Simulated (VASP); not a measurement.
# CsKICl (P4/mmm) in VASP: single point with PBEsol

Aim: the single point of CsKICl with PBEsol.

Everything below comes from runs of VASP 6.6.1. Logs are shortened: lines on timing, memory, paths and dates and some standing lists are left out, and cuts for length are marked.

### 1 The cell of the first run

The structure is tetragonal, space group P4/mmm (No. 123). Conventional cell: a = 4.991 Å, b = 4.991 Å, c = 7.509 Å, α = 90.00°, β = 90.00°, γ = 90.00°. K (site symmetry 4/mmm) has 4 I at 3.53 Å and 2 Cl at 3.75 Å within 4.6 Å. Within 4.6 Å of Cs (site symmetry 4/mmm) lie 4 Cl at 3.53 Å and 2 I at 3.75 Å. I (site symmetry 4/mmm) has 4 K at 3.53 Å and 2 Cs at 3.75 Å within 4.6 Å. Cl (site symmetry 4/mmm) has 4 Cs at 3.53 Å and 2 K at 3.75 Å within 4.6 Å.

### 2 Single point, PBEsol

File INCAR:

```
SYSTEM = CsKICl
PREC = Accurate
ENCUT = 500
EDIFF = 1E-6
ISMEAR = 0
SIGMA = 0.05
LREAL = .False.
LASPH = .True.
NELM = 120
ALGO = Normal
ISIF = 2
LWAVE = .False.
LCHARG = .False.
GGA = PS
NBANDS = 24
GGA_COMPAT = .False.
```

File KPOINTS:

```
regular mesh
0
Gamma
  6 6 4
  0 0 0
```

File POSCAR:

```
CsKICl
1.0
    4.9911130000      0.0000000000      0.0000000000
    0.0000000000      4.9911130000      0.0000000000
    0.0000000000      0.0000000000      7.5094190000
K Cs I Cl
1 1 1 1
Direct
    0.0000000000      0.0000000000      0.0000000000
    0.5000000000      0.5000000000      0.5000000000
    0.5000000000      0.5000000000      0.0000000000
    0.0000000000      0.0000000000      0.5000000000
```

Potentials or basis: VASP PAW PBE potentials, release 64 (K_sv, Cs_sv, I, Cl).

Started as:

```
$ cat potpaw_PBE.64/K_sv/POTCAR potpaw_PBE.64/Cs_sv/POTCAR potpaw_PBE.64/I/POTCAR potpaw_PBE.64/Cl/POTCAR > POTCAR
$ mpirun -np 1 vasp_std > vasp.out
```

OUTCAR:

```text
SYSTEM = CsKICl
   PREC = Accurate
   ENCUT = 500
   EDIFF = 1E-6
   ISMEAR = 0
   LREAL = .False.
   LASPH = .True.
   NELM = 120
   ISIF = 2
   GGA = PS

 ion  position               nearest neighbor table
   1  0.000  0.000  0.000-   3 3.53   3 3.53   3 3.53   3 3.53
   2  0.500  0.500  0.500-
   3  0.500  0.500  0.000-   1 3.53   1 3.53   1 3.53   1 3.53
   4  0.000  0.000  0.500-

  LATTYP: Found a simple tetragonal cell.
 ALAT       =     4.9911130000
 C/A-ratio  =     1.5045580014

  Lattice vectors:

 A1 = (   4.9911130000,   0.0000000000,   0.0000000000)
 A2 = (   0.0000000000,   4.9911130000,   0.0000000000)
 A3 = (   0.0000000000,   0.0000000000,   7.5094190000)

Analysis of symmetry for initial positions (statically):
=====================================================================
 Subroutine PRICEL returns:
 Original cell was already a primitive cell.

 Routine SETGRP: Setting up the symmetry group for a
 simple tetragonal supercell.

 Subroutine GETGRP returns: Found 16 space group operations
 (whereof 16 operations were pure point group operations)
 out of a pool of 16 trial point group operations.

The static configuration has the point symmetry D_4h.

Analysis of symmetry for dynamics (positions and initial velocities):
=====================================================================
 Subroutine PRICEL returns:
 Original cell was already a primitive cell.

 Routine SETGRP: Setting up the symmetry group for a
 simple tetragonal supercell.

 Subroutine GETGRP returns: Found 16 space group operations
 (whereof 16 operations were pure point group operations)
 out of a pool of 16 trial point group operations.

The dynamic configuration has the point symmetry D_4h.

 Subroutine INISYM returns: Found 16 space group operations
 (whereof 16 operations are pure point group operations),
 and found     1 'primitive' translations

----------------------------------------------------------------------------------------

                                     Primitive cell

  volume of cell :     187.0687

  direct lattice vectors                    reciprocal lattice vectors
     4.991113000  0.000000000  0.000000000     0.200356113  0.000000000  0.000000000
     0.000000000  4.991113000  0.000000000     0.000000000  0.200356113  0.000000000
     0.000000000  0.000000000  7.509419000     0.000000000  0.000000000  0.133166094

  length of vectors
     4.991113000  4.991113000  7.509419000     0.200356113  0.200356113  0.133166094

  position of ions in fractional coordinates (direct lattice)
     0.000000000  0.000000000  0.000000000
     0.500000000  0.500000000  0.500000000
     0.500000000  0.500000000  0.000000000
     0.000000000  0.000000000  0.500000000

  ion indices of the primitive-cell ions
   primitive index   ion index
                 1           1
                 2           2
                 3           3
                 4           4

----------------------------------------------------------------------------------------

 KPOINTS: regular mesh

Automatic generation of k-mesh.
 Grid dimensions read from file:
 generate k-points for:    6    6    4

 Generating k-lattice:

  Cartesian coordinates                     Fractional coordinates (reciprocal lattice)
     0.033392685  0.000000000  0.000000000     0.166666667  0.000000000  0.000000000
     0.000000000  0.033392685  0.000000000     0.000000000  0.166666667  0.000000000
     0.000000000  0.000000000  0.033291524     0.000000000  0.000000000  0.250000000

  Length of vectors
     0.033392685  0.033392685  0.033291524

  Shift w.r.t. Gamma in fractional coordinates (k-lattice)
     0.000000000  0.000000000  0.000000000

 Subroutine IBZKPT returns following result:
 ===========================================

 Found     30 irreducible k-points:

 Following reciprocal coordinates:
            Coordinates               Weight
  0.000000  0.000000  0.000000      1.000000
  0.166667  0.000000  0.000000      4.000000
  0.333333  0.000000  0.000000      4.000000
  0.500000  0.000000  0.000000      2.000000
  0.166667  0.166667  0.000000      4.000000
  0.333333  0.166667  0.000000      8.000000
[... 16 lines left out ...]
  0.333333  0.000000  0.500000      4.000000
  0.500000  0.000000  0.500000      2.000000
 [... further k-points ...]
   k-points           NKPTS =     30   k-points in BZ     NKDIM =     30   number of bands    NBANDS=     24
   number of dos      NEDOS =    301   number of ions     NIONS =      4
   total plane-waves  NPLWV =  72576
   dimension x,y,z NGX =    36 NGY =   36 NGZ =   56
   dimension x,y,z NGXF=    72 NGYF=   72 NGZF=  112
   ions per type =               1   1   1   1
   NGX,Y,Z   is equivalent  to a cutoff of  11.99, 11.99, 12.40 a.u.
   NGXF,Y,Z  is equivalent  to a cutoff of  23.98, 23.98, 24.79 a.u.
 SYSTEM =  CsKICl
   PREC   = accura    normal or accurate (medium, high low for compatibility)
   ISTART =      0    job   : 0-new  1-cont  2-samecut
   ICHARG =      2    charge: 1-file 2-atom 10-const
   ISPIN  =      1    spin polarized calculation?
   LNONCOLLINEAR =      F non collinear calculations
   LSORBIT =      F    spin-orbit coupling
   LASPH  =      T    aspherical Exc in radial PAW
   ENCUT  =  500.0 eV  36.75 Ry    6.06 a.u.   9.10  9.10 13.69*2*pi/ulx,y,z
   NELM   =    120;   NELMIN=  2; NELMDL= -5     # of ELM steps
   EDIFF  = 0.1E-05   stopping-criterion for ELM
   LREAL  =      F    real-space projection
   EDIFFG = 0.1E-04   stopping-criterion for IOM
   NSW    =      0    number of steps for IOM
   IBRION =     -1    ionic relax: 0-MD 1-quasi-New 2-CG
   NFREE  =      0    steps in history (QN), initial steepest desc. (CG)
   ISIF   =      2    stress and relaxation
   ISYM   =      2    0-nonsym 1-usesym 2-fastsym
   POTIM  = 0.5000    time-step for ionic-motion
   TEBEG  =    0.0;   TEEND  =   0.0 temperature during run
   PSTRESS=    0.0 pullay stress
   NELECT =      32.0000    total number of electrons
   NUPDOWN=      -1.0000    fix difference up-down
   EMIN   =  10.00;   EMAX   =-10.00  energy-range for DOS
   EFERMI =   0.00;   METHOD = LEGACY
   ISMEAR =     0;   SIGMA  =   0.05  broadening in eV -4-tet -1-fermi 0-gaus
   EFERMI_NEDOS =   21; number of points for ismear=-14 and -15
   IALGO  =     38    algorithm
   IMIX   =      4    mixing-type and parameters
     AMIX     =   0.40;   BMIX     =  1.00
     AMIX_MAG =   1.60;   BMIX_MAG =  1.00
  volume/ion in A,a.u.               =      46.77       315.60
  Fermi-wavevector in a.u.,A,eV,Ry     =   0.908778  1.717341 11.236743  0.825877
  Thomas-Fermi vector in A             =   2.032744
   LORBIT       =      0    0 simple, 1 ext, 2 COOP (PROOUT), +10 PAW based schemes
   GGA     = PS    functional components
   LHFCALC =     F    Hartree Fock is set to
   AEXX    =    0.0000 exact exchange contribution
   IVDW    =     0    specifies the selected vdW correction
   LEPSILON=     F    determine dielectric tensor
   LRPA    =     F    only Hartree local field effects (RPA)
 non-spin polarized calculation
 Gauss-broadening in eV      SIGMA  =   0.05
  energy-cutoff  :      500.00
  volume of cell :      187.07
 maximum number of plane-waves:      4784
   NGX = 19   NGY = 19   NGZ = 27

 number of electron      31.9999996 magnetization

 Free energy of the ion-electron system (eV)
  ---------------------------------------------------
  ext. energy  EPLUGINS =         0.00000000
  ---------------------------------------------------
  free energy    TOTEN  =       -12.51246559 eV

  energy without entropy =      -12.51246559  energy(sigma->0) =      -12.51246559

 E-fermi :  -1.0614     XC(G=0):  -7.0424

 val. band max:       -1.2837654553   @ k =   0.5000   0.5000   0.0000
 cond. band min:       2.7103521312   @ k =   0.0000   0.0000   0.0000
 fundamental gap:      3.9941175864
 Fermi energy:        -1.0613918493

 k-point     1 :       0.0000    0.0000    0.0000
  band No.  band energies     occupation
      1     -29.7355      2.00000
      2     -20.5816      2.00000
      3     -13.2861      2.00000
      4     -13.2861      2.00000
      5     -13.2779      2.00000
      6     -13.2719      2.00000
[... 16 lines left out ...]
     23       5.7398      0.00000
     24       6.1356      0.00000

 k-point     2 :       0.1667    0.0000    0.0000
  band No.  band energies     occupation
      1     -29.7353      2.00000
      2     -20.5789      2.00000
      3     -13.3103      2.00000
      4     -13.2844      2.00000
      5     -13.2806      2.00000
      6     -13.2773      2.00000
[... 16 lines left out ...]
     23       5.9725      0.00000
     24       6.3854      0.00000

 k-point     3 :       0.3333    0.0000    0.0000
  band No.  band energies     occupation
      1     -29.7350      2.00000
      2     -20.5737      2.00000
      3     -13.3560      2.00000
      4     -13.2981      2.00000
      5     -13.2810      2.00000
      6     -13.2761      2.00000
[... 16 lines left out ...]
     23       6.2194      0.00000
     24       6.7584      0.00000

 k-point     4 :       0.5000    0.0000    0.0000
  band No.  band energies     occupation
      1     -29.7348      2.00000
      2     -20.5711      2.00000
      3     -13.3776      2.00000
      4     -13.3069      2.00000
      5     -13.2792      2.00000
      6     -13.2755      2.00000
[... 16 lines left out ...]
     23       6.6792      0.00000
     24       7.0365      0.00000

 k-point     5 :       0.1667    0.1667    0.0000
  band No.  band energies     occupation
      1     -29.7351      2.00000
      2     -20.5765      2.00000
      3     -13.3168      2.00000
      4     -13.2918      2.00000
      5     -13.2849      2.00000
      6     -13.2767      2.00000
[... 16 lines left out ...]
     23       6.0919      0.00000
     24       6.5481      0.00000

 k-point     6 :       0.3333    0.1667    0.0000
  band No.  band energies     occupation
      1     -29.7348      2.00000
      2     -20.5716      2.00000
      3     -13.3455      2.00000
      4     -13.2940      2.00000
      5     -13.2896      2.00000
      6     -13.2756      2.00000
[... 16 lines left out ...]
     23       6.7633      0.00000
     24       6.7890      0.00000
[... 379 lines left out ...]
 k-point    21 :       0.0000    0.0000    0.5000
  band No.  band energies     occupation
      1     -29.7355      2.00000
      2     -20.5813      2.00000
      3     -13.3751      2.00000
      4     -13.2861      2.00000
      5     -13.2861      2.00000
      6     -13.1706      2.00000
[... 16 lines left out ...]
     23       6.5652      0.00000
     24       6.6701      0.00000

 k-point    22 :       0.1667    0.0000    0.5000
  band No.  band energies     occupation
      1     -29.7353      2.00000
      2     -20.5787      2.00000
      3     -13.3792      2.00000
      4     -13.3106      2.00000
      5     -13.2844      2.00000
      6     -13.1746      2.00000
[... 16 lines left out ...]
     23       6.4481      0.00000
     24       6.6759      0.00000

 k-point    23 :       0.3333    0.0000    0.5000
  band No.  band energies     occupation
      1     -29.7350      2.00000
      2     -20.5734      2.00000
      3     -13.3882      2.00000
      4     -13.3568      2.00000
      5     -13.2809      2.00000
      6     -13.1821      2.00000
[... 16 lines left out ...]
     23       6.7843      0.00000
     24       6.9792      0.00000

 k-point    24 :       0.5000    0.0000    0.5000
  band No.  band energies     occupation
      1     -29.7348      2.00000
      2     -20.5708      2.00000
      3     -13.3930      2.00000
      4     -13.3787      2.00000
      5     -13.2792      2.00000
      6     -13.1855      2.00000
[... 16 lines left out ...]
     23       7.2243      0.00000
     24       7.3177      0.00000

 [... further k-points ...]
[... 5 lines left out ...]
  --------------------------------------------------------------------------------------
  -------------------------------------------------------------------------------------
  Total       -0.8889478     -0.8889478     -0.7585188      0.0000000     -0.0000000      0.0000000
  in kB       -7.6135237     -7.6135237     -6.4964450      0.0000000     -0.0000000      0.0000000
  external PRESSURE =      -7.2411641 kB  Pullay stress =       0.0000000 kB

 VOLUME and BASIS-vectors are now :
 -----------------------------------------------------------------------------
  energy-cutoff  :      500.00
  volume of cell :      187.07
      direct lattice vectors                 reciprocal lattice vectors
     4.991113000  0.000000000  0.000000000     0.200356113  0.000000000  0.000000000
     0.000000000  4.991113000  0.000000000     0.000000000  0.200356113  0.000000000
     0.000000000  0.000000000  7.509419000     0.000000000  0.000000000  0.133166094

 POSITION                                       TOTAL-FORCE (eV/Angst)
 -----------------------------------------------------------------------------------
      0.00000      0.00000      0.00000         0.000000      0.000000      0.000000
      2.49556      2.49556      3.75471         0.000000      0.000000      0.000000
      2.49556      2.49556      0.00000         0.000000      0.000000      0.000000
      0.00000      0.00000      3.75471         0.000000      0.000000      0.000000
 -----------------------------------------------------------------------------------
    total drift:                                0.000000      0.000000      0.000000

  FREE ENERGIE OF THE ION-ELECTRON SYSTEM (eV)
  ---------------------------------------------------
  free  energy   TOTEN  =       -12.5124655851 eV

  energy  without entropy=      -12.5124655851  energy(sigma->0) =      -12.51246559
```

Wall time 2 min (1 thread of Intel Xeon Platinum 8375C at 2.90GHz (Ice Lake), shared host); peak memory 0.33 GiB.

Results:

```
Free energy            : -12.5125 eV
Pressure               : -0.7 GPa
Band gap on the k mesh : 3.99 eV (least direct gap 4.05 eV)
```

Caveat: the PAW data sets were made with another functional, which shifts forces and pressure a little; spin-orbit coupling is left out, which moves the levels of the heavy elements.
